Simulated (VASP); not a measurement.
# RPA total energies of C (Graphite 3R), part 5 of 8

Aim: total energies of C (Graphite 3R) from exact exchange and RPA correlation, beside cheaper functionals. The scan starts from a database cell, scaled to the smallest volume of the series. The cell has space group R-3m. The start is a cell from a database of measured crystal structures.

VASP 6.6.1, plane waves and PAW; the level of theory is named at each step.

So far. Step 13 (RPA correlation, volume ratio 0.96): Extrapolated by the program to an infinite response cutoff, the correlation energy is -6.7332 eV an atom, -30 meV against the point before. With exact exchange the total is -22.0023 eV an atom. Step 14 (Comparison: r2SCAN, volume ratio 0.96): Its energy is -18.9171 eV an atom, on a zero of its own.

The database entry behind the starting cell is an old determination (1942), so it need not match the best structure at ambient conditions.

### Step 15. Orbitals for comparison: HSE06, volume ratio 0.96

This step: LDA; plane waves and PAW (C_GW) (VASP 6.6.1).

Starting orbitals, as before.

INCAR reads:

```
SYSTEM = C
PREC = Accurate
ENCUT = 560
EDIFF = 1E-05
NELM = 100
ISMEAR = 0
SIGMA = 0.05
LREAL = .FALSE.
ALGO = Normal
GGA = CA
NBANDS = 10
LORBIT = 11
LWAVE = .TRUE.
LCHARG = .FALSE.
KPAR = 4
```

POSCAR reads:

```
C
1.0
    1.2114316943      0.6994204148      3.3017760202
   -1.2114316943      0.6994204148      3.3017760202
    0.0000000000     -1.3988408296      3.3017760202
C
2
Direct
    0.8360000000      0.8360000000      0.8360000000
    0.1640000000      0.1640000000      0.1640000000
```

KPOINTS reads:

```
Automatic mesh
0
Gamma
8 8 8
0 0 0
```

The projector-augmented-wave data sets are C_GW (LDA family, release 64).

Started as:

```console
> mpirun -np 4 vasp_std
```

Log:

```text
[... set-up lines as in an earlier step ...]
 entering main loop
       N       E                     dE             d eps       ncg     rms          rms(c)
[... 9 cycles as in an earlier step ...]
DAV:  10    -0.202322406592E+02   -0.26904E-05   -0.50558E-05  1778   0.601E-02
   1 F= -.20232241E+02 E0= -.20232241E+02  d E =-.196850E-22
 writing wavefunctions
```

Run time: 5.2 s. Hardware: 4 MPI ranks of Intel Xeon Platinum 8559C (Emerald Rapids), shared host; peak memory 0.49 GiB; 17 s of CPU time.

OUTCAR, selected parts (step 15):

```text
  Total        1.3073782      1.3073782     -0.0908850      0.0000000     -0.0000000      0.0000000
  in kB      124.7888363    124.7888363     -8.6749477      0.0000000     -0.0000000      0.0000000
  external PRESSURE =      80.3009083 kB  Pullay stress =       0.0000000 kB

 POSITION                                       TOTAL-FORCE (eV/Angst)
 -----------------------------------------------------------------------------------
      0.00000      0.00000      8.28085         0.000000      0.000000     -0.890110
      0.00000      0.00000      1.62447         0.000000     -0.000000      0.890110
 -----------------------------------------------------------------------------------
    total drift:                                0.000000     -0.000000      0.000000

  FREE ENERGIE OF THE ION-ELECTRON SYSTEM (eV)
  ---------------------------------------------------
  free  energy   TOTEN  =       -20.2322406592 eV

  energy  without entropy=      -20.2322406592  energy(sigma->0) =      -20.23224066

[... 2 parts as in an earlier step ...]

[... 1 further part left out ...]
[key lines of the parts left out:]
E-fermi :   4.7522
```

The run ends at a pressure of 8.03 GPa, with forces up to 0.89 eV/Å.

### Step 16. Comparison: HSE06, volume ratio 0.96

This step: HSE06; plane waves and PAW (C_GW) (VASP 6.6.1).

The comparison at this point.

INCAR reads:

```
SYSTEM = C
PREC = Accurate
ENCUT = 560
EDIFF = 1E-06
NELM = 100
ISMEAR = 0
SIGMA = 0.05
LREAL = .FALSE.
ALGO = Normal
LHFCALC = .TRUE.
AEXX = 0.25
GGA = PE
HFSCREEN = 0.2
LASPH = .TRUE.
NBANDS = 10
PRECFOCK = Fast
LWAVE = .FALSE.
LCHARG = .FALSE.
KPAR = 4
```

POSCAR is that of step 15.

KPOINTS is that of step 15.

The WAVECAR or CHGCAR of an earlier step is read.

Started as:

```console
> mpirun -np 4 vasp_std
```

Log:

```text
[... set-up lines as in an earlier step ...]
 entering main loop
       N       E                     dE             d eps       ncg     rms          rms(c)
DAV:   1    -0.212126420516E+02   -0.21213E+02   -0.60647E-01  1836   0.131E+01    0.470E-01
DAV:   2    -0.212148562186E+02   -0.22142E-02   -0.60659E-03  1530   0.638E-01    0.300E-01
DAV:   3    -0.212142702487E+02    0.58597E-03   -0.35364E-04  1780   0.223E-01    0.176E-01
DAV:   4    -0.212140828985E+02    0.18735E-03   -0.78502E-05  1852   0.129E-01    0.103E-01
DAV:   5    -0.212140253910E+02    0.57507E-04   -0.19676E-05  1954   0.687E-02    0.602E-02
DAV:   6    -0.212140082060E+02    0.17185E-04   -0.56815E-06  1722   0.373E-02    0.355E-02
DAV:   7    -0.212140034145E+02    0.47914E-05   -0.19399E-06  1402   0.211E-02    0.210E-02
DAV:   8    -0.212140023757E+02    0.10388E-05   -0.68354E-07  1070   0.122E-02    0.125E-02
DAV:   9    -0.212140023378E+02    0.37866E-07   -0.31877E-07   736   0.714E-03
   1 F= -.21214002E+02 E0= -.21214002E+02  d E =-.479445E-23
```

Elapsed: 4.8 min, on 4 MPI ranks; peak memory 0.98 GiB.

OUTCAR, selected parts (step 16):

```text
 POSITION                                       TOTAL-FORCE (eV/Angst)
 -----------------------------------------------------------------------------------
      0.00000      0.00000      8.28085         0.000000      0.000000     -0.947631
      0.00000      0.00000      1.62447         0.000000      0.000000      0.947631
 -----------------------------------------------------------------------------------
    total drift:                               -0.000000      0.000000      0.000000

  FREE ENERGIE OF THE ION-ELECTRON SYSTEM (eV)
  ---------------------------------------------------
  free  energy   TOTEN  =       -21.2140023378 eV

  energy  without entropy=      -21.2140023378  energy(sigma->0) =      -21.21400234

[... 2 parts as in an earlier step ...]

[... 1 further part left out ...]
[key lines of the parts left out:]
E-fermi :   4.8076
```

Its energy is -10.6070 eV an atom, on a zero of its own.

### Step 17. Orbitals, volume ratio 0.99

This step: LDA; plane waves and PAW (C_GW) (VASP 6.6.1).

The same chain follows at a volume ratio of 0.99.

INCAR reads:

```
SYSTEM = C
PREC = Accurate
ENCUT = 560
EDIFF = 1E-08
NELM = 100
ISMEAR = 0
SIGMA = 0.05
LREAL = .FALSE.
ALGO = Normal
GGA = CA
NBANDS = 10
LORBIT = 11
LWAVE = .TRUE.
LCHARG = .FALSE.
KPAR = 4
```

POSCAR reads:

```
C
1.0
    1.2239215613      0.7066314429      3.3358173480
   -1.2239215613      0.7066314429      3.3358173480
    0.0000000000     -1.4132628858      3.3358173480
C
2
Direct
    0.8360000000      0.8360000000      0.8360000000
    0.1640000000      0.1640000000      0.1640000000
```

KPOINTS is that of step 16.

Started as:

```console
> mpirun -np 4 vasp_std
```

Log:

```text
[... set-up lines as in an earlier step ...]
 entering main loop
       N       E                     dE             d eps       ncg     rms          rms(c)
DAV:   1     0.238642251690E+02    0.23864E+02   -0.48495E+03  1316   0.795E+02
DAV:   2    -0.204938746078E+02   -0.44358E+02   -0.40549E+02  1750   0.236E+02
DAV:   3    -0.216854197720E+02   -0.11915E+01   -0.11872E+01  1708   0.306E+01
DAV:   4    -0.216911890979E+02   -0.57693E-02   -0.57673E-02  1692   0.240E+00
[...]
DAV:  11    -0.202438069976E+02   -0.10792E-06   -0.21695E-06  1576   0.142E-02    0.656E-04
DAV:  12    -0.202438069781E+02    0.19489E-07   -0.98747E-08  1602   0.239E-03    0.143E-04
DAV:  13    -0.202438069785E+02   -0.38358E-09   -0.23708E-09   996   0.448E-04
   1 F= -.20243807E+02 E0= -.20243807E+02  d E =-.422172E-18
 writing wavefunctions
```

Elapsed: 6.2 s, on 4 MPI ranks; peak memory 0.49 GiB.

OUTCAR, selected parts (step 17):

```text
  Total       -0.1480805     -0.1480805     -0.1054445      0.0000000      0.0000000     -0.0000000
  in kB      -13.7059279    -13.7059279     -9.7596508      0.0000000      0.0000000     -0.0000000
  external PRESSURE =     -12.3905022 kB  Pullay stress =       0.0000000 kB

 POSITION                                       TOTAL-FORCE (eV/Angst)
 -----------------------------------------------------------------------------------
      0.00000      0.00000      8.36623         0.000000     -0.000000     -0.908084
      0.00000      0.00000      1.64122         0.000000      0.000000      0.908084
 -----------------------------------------------------------------------------------
    total drift:                                0.000000     -0.000000      0.000000

  FREE ENERGIE OF THE ION-ELECTRON SYSTEM (eV)
  ---------------------------------------------------
  free  energy   TOTEN  =       -20.2438069785 eV

  energy  without entropy=      -20.2438069785  energy(sigma->0) =      -20.24380698

[... 1 part as in an earlier step ...]

[... 2 further parts left out ...]
[key lines of the parts left out:]
E-fermi :   4.4332
```

The run ends at a pressure of -1.24 GPa, with forces up to 0.91 eV/Å.

### Step 18. Exact exchange, volume ratio 0.99

This step: Hartree-Fock energy on LDA orbitals; plane waves and PAW (C_GW) (VASP 6.6.1).

Exact exchange at this point.

INCAR reads:

```
SYSTEM = C
PREC = Accurate
ENCUT = 560
ISMEAR = 0
SIGMA = 0.05
LREAL = .FALSE.
GGA = CA
NBANDS = 10
ALGO = Eigenval
NELM = 1
LHFCALC = .TRUE.
AEXX = 1
ALDAC = 0
AGGAC = 0
PRECFOCK = Normal
LWAVE = .FALSE.
LCHARG = .FALSE.
```

POSCAR is that of step 17.

KPOINTS is that of step 17.

The run starts from files that an earlier step left in the folder.

Started as:

```console
> mpirun -np 4 vasp_std
```

Log:

```text
[... set-up lines as in an earlier step ...]
 entering main loop
       N       E                     dE             d eps       ncg     rms          rms(c)
EIG:   1    -0.305425783618E+02   -0.30543E+02    0.00000E+00     0   0.000E+00
   1 F= -.30542578E+02 E0= -.30542578E+02  d E =-.306451E-26
```

Wall time 2.2 min (4 MPI ranks); peak memory 0.48 GiB.

OUTCAR, selected parts (step 18):

```text
 POSITION                                       TOTAL-FORCE (eV/Angst)
 -----------------------------------------------------------------------------------
      0.00000      0.00000      8.36623         0.000000     -0.000000     -0.961103
      0.00000      0.00000      1.64122         0.000000      0.000000      0.961103
 -----------------------------------------------------------------------------------
    total drift:                               -0.000000      0.000000      0.000000

  FREE ENERGIE OF THE ION-ELECTRON SYSTEM (eV)
  ---------------------------------------------------
  free  energy   TOTEN  =       -30.5425783618 eV

  energy  without entropy=      -30.5425783618  energy(sigma->0) =      -30.54257836

[... 2 parts as in an earlier step ...]

[... 1 further part left out ...]
[key lines of the parts left out:]
E-fermi :   4.5045
```

The Hartree-Fock energy on these orbitals is -15.2713 eV an atom.

### Step 19. Empty bands, volume ratio 0.99

This step: LDA; plane waves and PAW (C_GW) (VASP 6.6.1).

The empty bands are made again, for the run that follows.

INCAR reads:

```
SYSTEM = C
PREC = Accurate
ENCUT = 560
ISMEAR = 0
SIGMA = 0.05
LREAL = .FALSE.
GGA = CA
NBANDS = 524
ALGO = Exact
NELM = 1
LWAVE = .TRUE.
LCHARG = .FALSE.
LOPTICS = .TRUE.
NEDOS = 1000
CSHIFT = 0.1
```

POSCAR is that of step 18.

KPOINTS is that of step 18.

Started as:

```console
> mpirun -np 4 vasp_std
```

Log:

```text
[banner, memory and clock lines left out]
running    4 mpi-ranks, on    1 nodes
[...]
LDA part: xc-table for (Slater(with rela. corr.)+CA(PZ))
 , standard interpolation
 found WAVECAR, reading the header
  number of bands has changed, file:    10 present:   524
  trying to continue reading WAVECAR, but it might fail
 POSCAR, INCAR and KPOINTS ok, starting setup
[...]
reading WAVECAR
 random initialization beyond band           10
 the WAVECAR file was read successfully
 initial charge from wavefunction
 entering main loop
       N       E                     dE             d eps       ncg     rms          rms(c)
DIA:   1    -0.202438069785E+02   -0.20244E+02    0.00000E+00     0   0.000E+00
   1 F= -.20243807E+02 E0= -.20243807E+02  d E =-.105264E-39
 writing wavefunctions
 optical routines
 imaginary and real dielectric function
 recalculating local potential from charge density
 direction            1
 direction            2
 direction            3
```

Run time: 14 s. Hardware: 4 MPI ranks; peak memory 1 GiB.

OUTCAR, selected parts (step 19):

```text
  Total       -0.1481028     -0.1481028     -0.1056425      0.0000000     -0.0000000      0.0000000
  in kB      -13.7079941    -13.7079941     -9.7779791      0.0000000     -0.0000000      0.0000000
  external PRESSURE =     -12.3979891 kB  Pullay stress =       0.0000000 kB

[... 4 parts as in an earlier step ...]

[... 2 further parts left out ...]
[key lines of the parts left out:]
E-fermi :   4.5988
```

WAVECAR now holds 524 bands for 8 electrons.

### Step 20. RPA correlation, volume ratio 0.99

This step: RPA correlation on LDA orbitals; plane waves and PAW (C_GW) (VASP 6.6.1).

RPA correlation at this point.

INCAR reads:

```
SYSTEM = C
PREC = Accurate
ENCUT = 560
ISMEAR = 0
SIGMA = 0.05
LREAL = .FALSE.
GGA = CA
NBANDS = 524
ALGO = ACFDT
ENCUTGW = 160
NOMEGA = 12
PRECFOCK = Fast
LWAVE = .FALSE.
LCHARG = .FALSE.
```

POSCAR is that of step 19.

KPOINTS is that of step 19.

Started as:

```console
> mpirun -np 4 vasp_std
```

Log:

```text
[banner, memory and clock lines left out]
running    4 mpi-ranks, on    1 nodes
[...]
LDA part: xc-table for (Slater(with rela. corr.)+CA(PZ))
 , standard interpolation
 found WAVECAR, reading the header
 POSCAR, INCAR and KPOINTS ok, starting setup
[...]
reading WAVECAR
 the WAVECAR file was read successfully
 initial charge from wavefunction
 available memory per node:    269.31 GB, setting MAXMEM to    275772

 The Fermi energy was updated, please check that it is located mid-gap
 values below the HOMO (VB) or above the LUMO (CB) will cause erroneous energies
 E-fermi :   4.8406

 the WAVEDER file was read successfully
 set NWRITE>2 for more details about minimax calculation
 number of imaginary grid points requested:      12
 number of distinct grids requested:  1
 quadrature errors minimized for energies in [ 0.140E+01, 0.573E+03 ]
 bosonic grid (T=0, re) determined with error: 0.1190E-06
 bosonic grid (re): 0.1190E-06
       0.3440       1.1257       2.2240       3.9811       6.9920
[...]
NQ=  59   -0.3750   -0.3750    0.2500,
|.........|.........|.........|.........
 performed     751011000 updates of chi_q(r,r)
 total number of BLAS operations      38328.05 Gflops
NQ=  60    0.3750    0.3750    0.3750,
|.........|.........|.........|.........
 performed     763740000 updates of chi_q(r,r)
 total number of BLAS operations      39116.69 Gflops
NQ=  61    0.5000    0.3750    0.3750,
|.........|.........|.........|.........
 performed     776469000 updates of chi_q(r,r)
 total number of BLAS operations      39818.27 Gflops
NQ=  62   -0.3750    0.3750    0.3750,
|.........|.........|.........|.........
 performed     789198000 updates of chi_q(r,r)
 total number of BLAS operations      40486.44 Gflops
NQ=  63    0.5000    0.5000    0.3750,
|.........|.........|.........|.........
 performed     801927000 updates of chi_q(r,r)
 total number of BLAS operations      41188.02 Gflops
NQ=  64   -0.3750    0.5000    0.3750,
|.........|.........|.........|.........
 performed     814656000 updates of chi_q(r,r)
 total number of BLAS operations      41872.79 Gflops
NQ=  65    0.5000    0.5000    0.5000,
|.........|.........|.........|.........
 performed     827385000 updates of chi_q(r,r)
 total number of BLAS operations      42591.37 Gflops
 entering main loop
```

Elapsed: 9.9 min, on 4 MPI ranks; peak memory 3.1 GiB.

From OUTCAR (step 20):

```text
      cutoff energy     smooth cutoff   RPA   correlation   Hartree contr. to MP2
---------------------------------------------------------------------------------
            160.000           128.000      -11.9664173184      -19.2677048746
            152.381           121.905      -11.8400314626      -19.1212690216
            145.125           116.100      -11.7066039556      -18.9644078375
            138.214           110.571      -11.5656091705      -18.7958651974
            131.632           105.306      -11.4168454285      -18.6148097861
            125.364           100.291      -11.2608817746      -18.4213422884
            119.394            95.516      -11.0967663675      -18.2138738988
            113.709            90.967      -10.9255480994      -17.9932430879
  linear regression

[... 2 parts as in an earlier step ...]

[... 2 further parts left out ...]
[key lines of the parts left out:]
E-fermi :   4.8406
```

Extrapolated by the program to an infinite response cutoff, the correlation energy is -6.7561 eV an atom, -23 meV against the point before. With exact exchange the total is -22.0274 eV an atom.

### Step 21. Comparison: r2SCAN, volume ratio 0.99

This step: r2SCAN; plane waves and PAW (C_GW) (VASP 6.6.1).

The comparison at this point.

INCAR reads:

```
SYSTEM = C
PREC = Accurate
ENCUT = 560
EDIFF = 1E-06
NELM = 100
ISMEAR = 0
SIGMA = 0.05
LREAL = .FALSE.
ALGO = Normal
METAGGA = R2SCAN
LASPH = .TRUE.
NBANDS = 10
LWAVE = .FALSE.
LCHARG = .FALSE.
KPAR = 4
```

POSCAR is that of step 20.

KPOINTS is that of step 20.

Started as:

```console
> mpirun -np 4 vasp_std
```

Log:

```text
[... set-up lines as in an earlier step ...]
 entering main loop
       N       E                     dE             d eps       ncg     rms          rms(c)
DAV:   1     0.396879329648E+01    0.39688E+01   -0.49631E+03  1308   0.815E+02
DAV:   2    -0.405937314583E+02   -0.44563E+02   -0.40683E+02  1748   0.240E+02
DAV:   3    -0.418216801318E+02   -0.12279E+01   -0.12233E+01  1722   0.311E+01
DAV:   4    -0.418277258472E+02   -0.60457E-02   -0.60437E-02  1724   0.247E+00
[...]
DAV:  10    -0.378576148686E+02   -0.18273E-04   -0.11393E-05  1534   0.331E-02    0.531E-03
DAV:  11    -0.378576164640E+02   -0.15955E-05   -0.63460E-07  1606   0.833E-03    0.486E-04
DAV:  12    -0.378576163462E+02    0.11782E-06   -0.25588E-08   800   0.156E-03
   1 F= -.37857616E+02 E0= -.37857616E+02  d E =-.703983E-24
```

Run time: 14 s. Hardware: 4 MPI ranks; peak memory 0.54 GiB.

Parts of OUTCAR (step 21):

```text
  Total        0.3194706      0.3194706      0.1049187      0.0000000      0.0000000      0.0000000
  in kB       29.5693233     29.5693233      9.7109867      0.0000000      0.0000000      0.0000000
  external PRESSURE =      22.9498778 kB  Pullay stress =       0.0000000 kB

 POSITION                                       TOTAL-FORCE (eV/Angst)
 -----------------------------------------------------------------------------------
      0.00000      0.00000      8.36623         0.000000      0.000000     -0.918695
      0.00000      0.00000      1.64122         0.000000     -0.000000      0.918695
 -----------------------------------------------------------------------------------
    total drift:                                0.000000     -0.000000      0.000000

  FREE ENERGIE OF THE ION-ELECTRON SYSTEM (eV)
  ---------------------------------------------------
  free  energy   TOTEN  =       -37.8576163462 eV

  energy  without entropy=      -37.8576163462  energy(sigma->0) =      -37.85761635

[... 2 parts as in an earlier step ...]

[... 1 further part left out ...]
[key lines of the parts left out:]
E-fermi :   4.6520
```

Its energy is -18.9288 eV an atom, on a zero of its own.

### Step 22. Orbitals for comparison: HSE06, volume ratio 0.99

This step: LDA; plane waves and PAW (C_GW) (VASP 6.6.1).

Starting orbitals, as before.

INCAR reads:

```
SYSTEM = C
PREC = Accurate
ENCUT = 560
EDIFF = 1E-05
NELM = 100
ISMEAR = 0
SIGMA = 0.05
LREAL = .FALSE.
ALGO = Normal
GGA = CA
NBANDS = 10
LORBIT = 11
LWAVE = .TRUE.
LCHARG = .FALSE.
KPAR = 4
```

POSCAR is that of step 21.

KPOINTS is that of step 21.

Started as:

```console
> mpirun -np 4 vasp_std
```

Log:

```text
[... set-up lines as in an earlier step ...]
 entering main loop
       N       E                     dE             d eps       ncg     rms          rms(c)
[... 9 cycles as in an earlier step ...]
DAV:  10    -0.202438068896E+02   -0.40926E-05   -0.41125E-05  1732   0.549E-02
   1 F= -.20243807E+02 E0= -.20243807E+02  d E =-.429764E-18
 writing wavefunctions
```

The job ended after 3.4 s (4 MPI ranks; peak memory 0.49 GiB; 10 s of CPU time).

Parts of OUTCAR (step 22):

```text
  Total       -0.1498714     -0.1498714     -0.1156967      0.0000000      0.0000000     -0.0000000
  in kB      -13.8716848    -13.8716848    -10.7085691      0.0000000      0.0000000     -0.0000000
  external PRESSURE =     -12.8173129 kB  Pullay stress =       0.0000000 kB

 POSITION                                       TOTAL-FORCE (eV/Angst)
 -----------------------------------------------------------------------------------
      0.00000      0.00000      8.36623         0.000000      0.000000     -0.907948
      0.00000      0.00000      1.64122         0.000000     -0.000000      0.907948
 -----------------------------------------------------------------------------------
    total drift:                                0.000000     -0.000000      0.000000

  FREE ENERGIE OF THE ION-ELECTRON SYSTEM (eV)
  ---------------------------------------------------
  free  energy   TOTEN  =       -20.2438068896 eV

  energy  without entropy=      -20.2438068896  energy(sigma->0) =      -20.24380689

[... 2 parts as in an earlier step ...]

[... 1 further part left out ...]
[key lines of the parts left out:]
E-fermi :   4.4333
```

The run ends at a pressure of -1.28 GPa, with forces up to 0.91 eV/Å.

(Part 5 of 8 ends here.)

[Lines on the potential files, build, host, timing and source positions are cut from VASP's logs without a mark.]

[Logs are printed without paths, hosts, clocks, repeated set-up lines and the standing remarks that a program may print on its own settings, such as how far it seeks lower states.]

[Hosts, paths, dates, database ids (printed as entryN), source tags and the programs' standing remarks are cut or masked in the printed files.]

[Pressures printed for these runs are not shown converged in the cutoff: they can be off by several GPa and have the wrong sign.]
